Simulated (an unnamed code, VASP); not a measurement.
# P2O5 (Pnma) in two plane-wave programs

One calculation is typed for both programs; each brings its own data sets. How far apart do they land? Of the first pair: The structure shown is the start of the unnamed-code relaxation below; VASP solves that cell, so the two are compared at the walk's first step.

Main program and level: unnamed code; plane waves, with VASP 6.6.1 beside it; LDA.

### 1. The structure

Symmetry: Pnma, No. 62, orthorhombic system. The conventional cell has a = 9.192 Å, b = 4.890 Å, c = 7.207 Å, α = 90.00°, β = 90.00°, γ = 90.00°. Nearest to P lie 4 O at 1.44 to 1.57 Å. P has 4 O at 1.45 to 1.57 Å nearest. Nearest to O lie 2 P at 1.57 Å. O has 1 P at 1.44 Å nearest. Nearest to O lie 1 P at 1.45 Å. Nearest to O lie 2 P at 1.56 to 1.57 Å. Farther neighbours and most contacts between anions are not listed.

### 2. The unnamed code: relaxation, LDA

The unnamed code runs on its default PAW (the set named soft_2) files.

The two programs are compared at the cell with which this relaxation starts, whose forces are those of its first step.

input.yaml reads:

```yaml
crystal:
  lattice:
    - [9.1915943, 0.0, 0.0]
    - [0.0, 4.8899916, 0.0]
    - [0.0, 0.0, 7.2067645]
  atoms:
    - { symbol: P, position: [0.24540189, 0.25, 0.71472182] }
    - { symbol: P, position: [0.75459811, 0.75, 0.28527818] }
    - { symbol: P, position: [0.25459811, 0.75, 0.21472182] }
    - { symbol: P, position: [0.74540189, 0.25, 0.78527818] }
    - { symbol: P, position: [0.4016039, 0.25, 0.35021565] }
    - { symbol: P, position: [0.5983961, 0.75, 0.64978435] }
    - { symbol: P, position: [0.0983961, 0.75, 0.85021565] }
    - { symbol: P, position: [0.9016039, 0.25, 0.14978435] }
    - { symbol: O, position: [0.27878196, 0.25, 0.50075015] }
    - { symbol: O, position: [0.72121804, 0.75, 0.49924985] }
    - { symbol: O, position: [0.22121804, 0.75, 0.00075015] }
    - { symbol: O, position: [0.77878196, 0.25, 0.99924985] }
    - { symbol: O, position: [0.36449643, 0.25, 0.84455925] }
    - { symbol: O, position: [0.63550357, 0.75, 0.15544075] }
    - { symbol: O, position: [0.13550357, 0.75, 0.34455925] }
    - { symbol: O, position: [0.86449643, 0.25, 0.65544075] }
    - { symbol: O, position: [0.55232307, 0.25, 0.41037825] }
    - { symbol: O, position: [0.44767693, 0.75, 0.58962175] }
    - { symbol: O, position: [0.94767693, 0.75, 0.91037825] }
    - { symbol: O, position: [0.05232307, 0.25, 0.08962175] }
    - { symbol: O, position: [0.1389772, 0.99853506, 0.72362422] }
    - { symbol: O, position: [0.8610228, 0.49853506, 0.27637578] }
    - { symbol: O, position: [0.3610228, 0.00146494, 0.22362422] }
    - { symbol: O, position: [0.6389772, 0.50146494, 0.77637578] }
    - { symbol: O, position: [0.8610228, 0.00146494, 0.27637578] }
    - { symbol: O, position: [0.1389772, 0.50146494, 0.72362422] }
    - { symbol: O, position: [0.6389772, 0.99853506, 0.77637578] }
    - { symbol: O, position: [0.3610228, 0.49853506, 0.22362422] }
basis:
  ecutwfc: 420
  xc_grid: 2
hamiltonian:
  xc: lda
kpoints:
  mp_grid: { grid: [3, 6, 4] }
scf:
  occupations: { method: fermi_dirac, width: 0.01 }
  max_iter: 150
output:
  forces: true
  stress: true
relax:
  f_tol: 0.01
  max_steps: 60
  cell: {}
checkpoint:
  write: "../lda.run"
  compress: false
  write_wavefunctions: false
  write_every: 100000
```

On the command line:

```
> dft run input.yaml --threads 4 --pin off --max-ram 5652MiB --backend cpu --events-out ev --progress --plain --runs-dir out
```

Numbers of over 12 decimals in the logs are rounded to 6 here.

Output:

```text
Engine: dft, aarch64-unknown-linux-gnu
Pseudopotentials: kind: paw
Pseudopotential: P, paw, valence charge 5, recommended cutoff 420 eV (normal), P.paw
Pseudopotential: O, paw, valence charge 6, recommended cutoff 420 eV (normal), O.paw
Functional definition: SPW92
  exchange = slater_x
  correlation = pw_c
Crystal: 28 atoms, lattice volume = 323.921 Å³
Basis set: ecut = 420 eV, 6343 PW (Γ), exchange–correlation on 128×72×100 points (8 copies of the dense FFT grid, shifted against one another)
Bands: 108, of which v1, the nominal top of the filled ones, is band 80 counted from 1 (79 counted from 0)
Symmetry: 8 space group operations
Space group: Pnma (ITA 62), of the structure as read, at distance tolerance 6.9e-5 Å
k-points: 24 of 72
Non-local potential: P, projectors of the file, l = 0: 2, l = 1: 2, l = 2: 2
Non-local potential: O, projectors of the file, l = 0: 2, l = 1: 2, l = 2: 1
PAW form: soft (Blöchl's): semilocal exchange-correlation on the pseudo side does not see the compensation charge
PAW frozen core: P, regenerated for the run's functional, and the local potential with it (the file was generated under x = pbe(κ = 0.804, μ = 0.219515), c = pbe(β = 0.066725))
PAW frozen core: O, regenerated for the run's functional, and the local potential with it (the file was generated under x = pbe(κ = 0.804, μ = 0.219515), c = pbe(β = 0.066725))
PAW one-centre angular grid: P, 110 points (default); XC on 64 Gauss nodes
PAW one-centre angular grid: O, 110 points (default); XC on 64 Gauss nodes
Initial density: superposition of atomic densities (neutral atoms: chi_scale 0, normalization atom), corrected by the library's trained network
Initial wavefunctions: pseudopotential atomic-orbital guess
Functional: x = slater, c = lda
SCF iter   1: F=—  HF=-16919.028023 eV  |F-HF|=—  |Δ(HF+E_count)|=         —  Δρ=1.36e-2  dr2=5.15e-1  ethr=1.77e-3  ⟨swp⟩=8.7  Hψ=14187  notcnv=0  defer=297
preconditioner: auto → Resta (q_TF=auto, 2.426 Å⁻¹)  ε∞=3.4  [insulator: Δε(μ)=5.404 eV  Ē_g=16.848 eV  σ=0.010 eV  W_gap=1.00  n_scr=76 (ndim 8)  ℏωp=26.1 eV  f_vac=0.096  D(μ)=0.00/eV (n_scr^D=0)  ε∞_Penn≈3.4]
SCF iter   2: F=—  HF=-16918.893231 eV  |F-HF|=—  |Δ(HF+E_count)|=   1.35e-1  Δρ=4.35e-3  dr2=3.35e-2  ethr=3.22e-4  ⟨swp⟩=3.6  Hψ=5524  notcnv=0  defer=525
SCF iter   3: F=—  HF=-16918.886729 eV  |F-HF|=—  |Δ(HF+E_count)|=   6.50e-3  Δρ=2.06e-3  dr2=1.04e-2  ethr=2.09e-5  ⟨swp⟩=2.8  Hψ=3802  notcnv=0  defer=525
SCF iter   4: F=—  HF=-16918.884654 eV  |F-HF|=—  |Δ(HF+E_count)|=   2.08e-3  Δρ=8.49e-4  dr2=1.98e-3  ethr=6.51e-6  ⟨swp⟩=3.7  Hψ=4200  notcnv=0  defer=525
SCF iter   5: F=—  HF=-16918.884264 eV  |F-HF|=—  |Δ(HF+E_count)|=   3.89e-4  Δρ=1.92e-4  dr2=8.23e-5  ethr=1.23e-6  ⟨swp⟩=2.5  Hψ=3996  notcnv=0  defer=525
SCF iter   6: F=—  HF=-16918.884248 eV  |F-HF|=—  |Δ(HF+E_count)|=   1.65e-5  Δρ=6.14e-5  dr2=8.90e-6  ethr=5.15e-8  ⟨swp⟩=3.1  Hψ=4203  notcnv=0  defer=525
SCF iter   7: F=—  HF=-16918.884247 eV  |F-HF|=—  |Δ(HF+E_count)|=   7.06e-7  Δρ=2.18e-5  dr2=1.21e-6  ethr=5.56e-9  ⟨swp⟩=3.0  Hψ=3896  notcnv=0  defer=525
SCF iter   8: F=-16918.884247 eV  HF=-16918.884247 eV  |F-HF|=9.16e-8  |Δ(HF+E_count)|=   3.14e-7  Δρ=4.29e-6  dr2=8.14e-8  ethr=6.25e-11  ⟨swp⟩=5.3  Hψ=10913  notcnv=0
SCF 1 converged in 8 iterations: F = -16918.884247 eV  dr2 = 8.14e-8
  greatest PAW one-centre occupation: 0.875 electrons in one spin orbital (limit 2), on the O atom at site 15 (counted from 0), in its partial waves of l = 0
relax step   1: F+E_penalty+E_count = -16918.88424748 eV  Δ(F+E_penalty+E_count) = +0.000e0 eV  max|allowed force component| = 2.433e-1 eV/Å  Δτ_max = 0.0000 Å  P = -0.038 GPa  Ω = 323.921 Å³  (8 SCF iters, dr2 threshold 1.00e-7 eV, accepted)
[...]
relax step  15: F+E_penalty+E_count = -16918.95954584 eV  Δ(F+E_penalty+E_count) = -2.846e-3 eV  max|allowed force component| = 3.053e-3 eV/Å  Δτ_max = 0.0031 Å  P = -0.020 GPa  Ω = 312.077 Å³  energy of the carried Pulay correction = +2.685e-3 eV  (6 SCF iters, dr2 threshold 2.74e-8 eV, accepted)
[...]
relax step  16: F+E_penalty+E_count = -16918.95728697 eV  Δ(F+E_penalty+E_count) = +2.259e-3 eV  max|allowed force component| = 3.071e-3 eV/Å  Δτ_max = 0.0000 Å  P = -0.027 GPa  Ω = 312.077 Å³  stress off target by 3.50e-2 GPa  SCF on the basis re-selected at this cell (its energy is not comparable with the rows above)  (5 SCF iters)
basis re-selected at this cell: Δ(F+E_penalty+E_count) = +2.259e-3 eV, ΔP = -0.007 GPa vs the last step (what re-selecting the basis moved, of the pressure what is left beyond the Pulay correction that the steps carried, after the strain that the cell walked since its last selection, with what the two solves' SCF thresholds leave and, on support functions, any second-order correction that the steps lacked; it is no m [...]
SCF converged after 5 iterations
Free energy (F): -16918.957287 eV
Harris-Foulkes:  -16918.957287 eV  (|F-HF|=4.37e-11)
Internal energy: -16918.957287 eV  (E = F + TS)
E sigma→0 (E₀):  -16918.957287 eV
Fermi energy:    6.381233 eV
--- Per-component energies (eV) ---
  E_band       = -686.477375
  E_kinetic    = 4169.652216
  E_local      = -9458.322200  (includes V_loc(G=0)·N_el)
  E_nonlocal   = 1258.588371
  E_hartree    = 3266.152976
  E_xc         = -1950.688404
  E_vxc        = -2366.941698  (∫ρ·V_xc dr)
  E_paw        = -7279.029772  (= ΣΔE_a)
  E_vpaw       = -821.811266  (= ΣTr[D̂ρ^β])
  E_aug_tail   = 0.051593  (compensation charges beyond the density's cutoff)
  E_ewald      = -6928.239309
  E_core_change = 2.877242  (= ΣΔE_core)
  E_smearing   = -0.000000  (= −TS)
  E_closure    = -0.000000  (closes the sum)
  Σ components = -16918.957287   (vs F -16918.957287, Δ=0.00e0)
--- Forces (eV/Å), atoms counted from 1 ---
  atom   1  P      0.00307056     0.00000000     0.00062391
  atom   2  P     -0.00307056    -0.00000000    -0.00062391
  atom   3  P     -0.00307056     0.00000000     0.00062391
  atom   4  P      0.00307056    -0.00000000    -0.00062391
  atom   5  P      0.00060887    -0.00000000     0.00150369
  atom   6  P     -0.00060887     0.00000000    -0.00150369
  atom   7  P     -0.00060887    -0.00000000     0.00150369
  atom   8  P      0.00060887     0.00000000    -0.00150369
  atom   9  O      0.00063618     0.00000000    -0.00202085
  atom  10  O     -0.00063618    -0.00000000     0.00202085
  atom  11  O     -0.00063618     0.00000000    -0.00202085
  atom  12  O      0.00063618    -0.00000000     0.00202085
  atom  13  O     -0.00153604     0.00000000    -0.00063561
  atom  14  O      0.00153604     0.00000000     0.00063561
  atom  15  O      0.00153604    -0.00000000    -0.00063561
  atom  16  O     -0.00153604     0.00000000     0.00063561
  atom  17  O     -0.00305405     0.00000000    -0.00069984
  atom  18  O      0.00305405     0.00000000     0.00069984
  atom  19  O      0.00305405    -0.00000000    -0.00069984
  atom  20  O     -0.00305405     0.00000000     0.00069984
  atom  21  O     -0.00081659    -0.00016957     0.00067856
  atom  22  O      0.00081659    -0.00016957    -0.00067856
  atom  23  O      0.00081659     0.00016957     0.00067856
  atom  24  O     -0.00081659     0.00016957    -0.00067856
  atom  25  O      0.00081659     0.00016957    -0.00067856
  atom  26  O     -0.00081659     0.00016957     0.00067856
  atom  27  O     -0.00081659    -0.00016957    -0.00067856
  atom  28  O      0.00081659    -0.00016957     0.00067856
  max |Σ_I F_I| component: 2.06e-18 eV/Å
--- Stress (GPa, compression-positive) ---
       -0.033706      -0.000000       0.000000
       -0.000000      -0.012478       0.000000
        0.000000       0.000000      -0.034971
  P = ⅓ Tr σ = -0.0271 GPa (-0.271 kbar)
--- Relaxed structure (13 steps of the walk, 10 accepted, 3 SCFs on fresh bases) ---
  F+E_penalty+E_count = -16918.95728697 eV   max|allowed force component| = 3.071e-3 eV/Å   (the final SCF, on the basis selected at the relaxed cell)
  cell:  # Å, volume = 312.0768 Å³
    - [9.033975, 0, 0]
    - [0, 4.874831, 0]
    - [0, 0, 7.086359]
  atoms:
    - { symbol: P, position: [0.238798, 0.250000, 0.708302] }
    - { symbol: P, position: [0.761202, 0.750000, 0.291698] }
    - { symbol: P, position: [0.261202, 0.750000, 0.208302] }
    - { symbol: P, position: [0.738798, 0.250000, 0.791698] }
    - { symbol: P, position: [0.406832, 0.250000, 0.346769] }
    - { symbol: P, position: [0.593168, 0.750000, 0.653231] }
    - { symbol: P, position: [0.093168, 0.750000, 0.846769] }
    - { symbol: P, position: [0.906832, 0.250000, 0.153231] }
    - { symbol: O, position: [0.275065, 0.250000, 0.490680] }
    - { symbol: O, position: [0.724935, 0.750000, 0.509320] }
    - { symbol: O, position: [0.224935, 0.750000, -0.00932038] }
    - { symbol: O, position: [0.775065, 0.250000, 1.009320] }
    - { symbol: O, position: [0.359114, 0.250000, 0.842300] }
    - { symbol: O, position: [0.640886, 0.750000, 0.157700] }
    - { symbol: O, position: [0.140886, 0.750000, 0.342300] }
    - { symbol: O, position: [0.859114, 0.250000, 0.657700] }
    - { symbol: O, position: [0.558273, 0.250000, 0.417203] }
    - { symbol: O, position: [0.441727, 0.750000, 0.582797] }
    - { symbol: O, position: [0.941727, 0.750000, 0.917203] }
    - { symbol: O, position: [0.058273, 0.250000, 0.082797] }
    - { symbol: O, position: [0.129721, 0.998260, 0.714155] }
    - { symbol: O, position: [0.870279, 0.498260, 0.285845] }
    - { symbol: O, position: [0.370279, 0.00174037, 0.214155] }
    - { symbol: O, position: [0.629721, 0.501740, 0.785845] }
    - { symbol: O, position: [0.870279, 0.00174037, 0.285845] }
    - { symbol: O, position: [0.129721, 0.501740, 0.714155] }
    - { symbol: O, position: [0.629721, 0.998260, 0.785845] }
    - { symbol: O, position: [0.370279, 0.498260, 0.214155] }
```

Wall time 3.6 min (4 threads of Arm Neoverse V2, shared host).

(Continued in part 2 of 3.)

[Lines on the potential files, build, host, timing and source positions are cut from VASP's logs without a mark.]

[Logs are printed without paths, hosts, clocks, repeated set-up lines and the standing remarks that a program may print on its own settings, such as how far it seeks lower states.]

[Hosts, paths, dates, database ids (printed as entryN), source tags and the programs' standing remarks are cut or masked in the printed files.]

[VASP runs that did not converge can be left out without a line of their own.]
